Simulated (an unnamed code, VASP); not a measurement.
# Bi2Te3 (Tellurobismuthite): VASP beside the unnamed code, part 2 of 2

Aim: how closely do two programs agree when they are given the same cell, functional and k mesh?  The cell comes out of the VASP series on this material, whose earlier steps may have relaxed, scaled or displaced it; both programs get it as it stands.

VASP 6.6.1 and the unnamed code.

So far: The structure; the unnamed code: relaxation of cell and atoms, PBE; VASP: relaxation of cell and atoms, PBE.

## Step 3: VASP: relaxation of cell and atoms, PBE (continued)

Level of this step: PBE; plane waves and PAW (Bi_d, Te) (VASP).

Numbers of over 12 decimals in the logs are rounded to 6 here.

OUTCAR, selected parts (step 3):

```text
ion  position               nearest neighbor table
   1  0.398  0.398  0.398-   5 3.09   5 3.09   5 3.09   3 3.28   3 3.28   3 3.28
   2  0.602  0.602  0.602-   4 3.09   4 3.09   4 3.09   3 3.28   3 3.28   3 3.28
   3  0.000  0.000  0.000-   2 3.28   1 3.28   2 3.28   2 3.28   1 3.28   1 3.28
   4  0.215  0.215  0.215-   2 3.09   2 3.09   2 3.09
   5  0.785  0.785  0.785-   1 3.09   1 3.09   1 3.09

  LATTYP: Found a trigonal (rhomboedric) cell.
 ALAT       =    10.8977656783
 COS(alpha) =     0.9169045695

 Subroutine GETGRP returns: Found 12 space group operations
 (whereof 12 operations were pure point group operations)

The static configuration has the point symmetry D_3d.

 Found     19 irreducible k-points:

   k-points           NKPTS =     19   k-points in BZ     NKDIM =     19   number of bands    NBANDS=     30

   dimension x,y,z NGX =    72 NGY =   72 NGZ =   72
   dimension x,y,z NGXF=   144 NGYF=  144 NGZF=  144

   ENCUT  =  400.0 eV  29.40 Ry    5.42 a.u.  17.77 17.77 17.77*2*pi/ulx,y,z

   NELECT =      48.0000    total number of electrons

 k-points in reciprocal lattice and weights: Automatic mesh
   0.00000000  0.00000000  0.00000000       0.008
   0.20000000  0.00000000  0.00000000       0.048
   0.40000000  0.00000000  0.00000000       0.048
   0.20000000  0.20000000  0.00000000       0.048
   0.40000000  0.20000000 -0.00000000       0.096
  -0.40000000  0.20000000  0.00000000       0.096
  -0.20000000  0.20000000  0.00000000       0.048
   0.40000000  0.40000000  0.00000000       0.048
  -0.40000000  0.40000000  0.00000000       0.048
[...]
0.40000000  0.40000000  0.40000000       0.016
  -0.40000000  0.40000000  0.40000000       0.048

 average (electrostatic) potential at core
       1-105.9788       2-105.9788       3 -88.7075       4 -88.8782       5 -88.8782

 E-fermi :   5.4296

 k-point     1 :       0.0000    0.0000    0.0000
  band No.  band energies     occupation
    ...
     20       3.8591      2.00000
     21       3.8591      2.00000
     22       4.5514      2.00000
     23       4.5514      2.00000
     24       5.1880      2.00000
     25       5.6669      0.00000
     26       6.2183      0.00000
     27       6.2183      0.00000
     28       7.2192      0.00000
     29       7.4188      0.00000
    ...

 k-point     2 :       0.2000    0.0000    0.0000
  band No.  band energies     occupation
    ...
     20       3.5260      2.00000
     21       3.9471      2.00000
     22       4.3770      2.00000
     23       4.4893      2.00000
     24       4.8295      2.00000
     25       6.4248      0.00000
     26       6.7588      0.00000
     27       6.9051      0.00000
     28       7.5774      0.00000
     29       7.6670      0.00000
    ...

 k-point     3 :       0.4000    0.0000    0.0000
  band No.  band energies     occupation
    ...
     20       2.7633      2.00000
     21       2.8570      2.00000
     22       3.7347      2.00000
     23       4.4744      2.00000
     24       4.6843      2.00000
     25       6.1358      0.00000
     26       6.7832      0.00000
     27       7.5359      0.00000
     28       8.1385      0.00000
     29       8.6713      0.00000
    ...

  Total       -0.0099108     -0.0099108     -0.0044176      0.0000000      0.0000000      0.0000000
  in kB       -0.0875192     -0.0875192     -0.0390103      0.0000000      0.0000000      0.0000000
  external PRESSURE =      -0.0713495 kB  Pullay stress =       0.0000000 kB

  energy-cutoff  :      400.00
  volume of cell :      181.43
      direct lattice vectors                 reciprocal lattice vectors
     2.221598871  1.282640706 10.611967748     0.225063132  0.129940260  0.031411077
    -2.221598871  1.282640706 10.611967748    -0.225063132  0.129940260  0.031411077
     0.000000000 -2.565281412 10.611967748     0.000000000 -0.259880520  0.031411077

 POSITION                                       TOTAL-FORCE (eV/Angst)
 -----------------------------------------------------------------------------------
      0.00000     -0.00000     12.66246        -0.000000      0.000000     -0.008909
      0.00000     -0.00000     19.17344         0.000000     -0.000000      0.008909
     -0.00000      0.00000      0.00000         0.000000      0.000000      0.000000
      0.00000     -0.00000      6.83397         0.000000     -0.000000      0.008169
      0.00000     -0.00000     25.00194        -0.000000      0.000000     -0.008169
 -----------------------------------------------------------------------------------
    total drift:                               -0.000000     -0.000000      0.000000

  FREE ENERGIE OF THE ION-ELECTRON SYSTEM (eV)
  ---------------------------------------------------
  free  energy   TOTEN  =       -18.4005793162 eV

  energy  without entropy=      -18.4005793162  energy(sigma->0) =      -18.40057932

 reached required accuracy - stopping structural energy minimisation

 total charge
# of ion       s       p       d       tot
------------------------------------------
    1        1.601   1.108   9.943  12.651
    2        1.601   1.108   9.943  12.651
    3        1.382   1.971   0.020   3.373
    4        1.401   1.915   0.019   3.335
    5        1.401   1.915   0.019   3.335
--------------------------------------------------
tot          7.385   8.016  19.944  35.345

[... 3 further parts left out ...]
```

CONTCAR:

```
Bi2Te3
   1.00000000000000
     2.2215988707691836    1.2826407060408271   10.6119677477424563
    -2.2215988707691836    1.2826407060408271   10.6119677477424563
     0.0000000000000000   -2.5652814121818595   10.6119677477424794
  Bi              Te
     2     3
Direct
     0.3977415863657999    0.3977415863657999    0.3977415863657999
     0.6022584136342002    0.6022584136342002    0.6022584136342002
     0.0000000000000000    0.0000000000000000    0.0000000000000000
     0.2146622156419581    0.2146622156419581    0.2146622156419581
     0.7853377843580418    0.7853377843580418    0.7853377843580418
```

The bonds form layers, held to each other by dispersion, which PBE lacks, so the spacing between them is unreliable. The run keeps the 12 symmetry operations of its start, so it cannot find a distortion of lower symmetry.

## Step 4: Comparison

Known differences besides the PAW data sets themselves: both relaxations stop at a tolerance, which leaves soft axes loose, and VASP keeps its plane-wave basis; the data sets hold 78 valence electrons in the unnamed code (default PAW (the set named soft_2) files) and 48 in VASP; the cutoff is 420 eV in the unnamed code and 400 eV in VASP; VASP leaves aspherical gradient terms in its spheres out (LASPH is not set), the unnamed code keeps them; the unnamed code adds a Pulay correction to the stress that steers its cell, VASP none. Total energies have different zeros and are not compared.

Both answers:

```csv
quantity,unnamed code,VASP,difference
volume (Å³),183.36,181.43,+1.06 %
"edge a after relaxation, in the typed setting (Å)",11.034,10.918,+1.07 %
```

The walks stopped with -0.01 GPa left in the unnamed code and -0.01 GPa in VASP; each walk ends within a tolerance, so the volume difference is uncertain by about these residues over the bulk modulus, most in soft cells.

## Step 5: Results

* difference in edge a after relaxation, in the typed setting (relaxation of cell and atoms, PBE): 1.1 %

What this shows: The difference in edge a after relaxation, in the typed setting is 1.1 % (relaxation of cell and atoms, PBE), within the 1.2 % picked in this series as the mark of a large difference, as far as the stopping tolerances let one tell. Differences of this kind measure data sets and numerical settings, not the functional's error against experiment.

Wall times of the underlying runs (cell relaxation, PBE, Bi2Te3, 5 atoms, k-mesh 5×5×5), on shared hosts:

| program | cutoff | hardware | wall time |
| --- | --- | --- | --- |
| VASP | 400 eV | 4 MPI ranks of Intel Xeon Platinum 8488C (Sapphire Rapids) | not given |
| unnamed code | 420 eV | 4 threads of Intel Xeon Platinum 8488C (Sapphire Rapids) | 7.3 s |

[Lines on the potential files, build, host, timing and source positions are cut from VASP's logs without a mark.]

[Logs are printed without paths, hosts, clocks, repeated set-up lines and the standing remarks that a program may print on its own settings, such as how far it seeks lower states.]

[Hosts, paths, dates, database ids (printed as entryN), source tags and the programs' standing remarks are cut or masked in the printed files.]
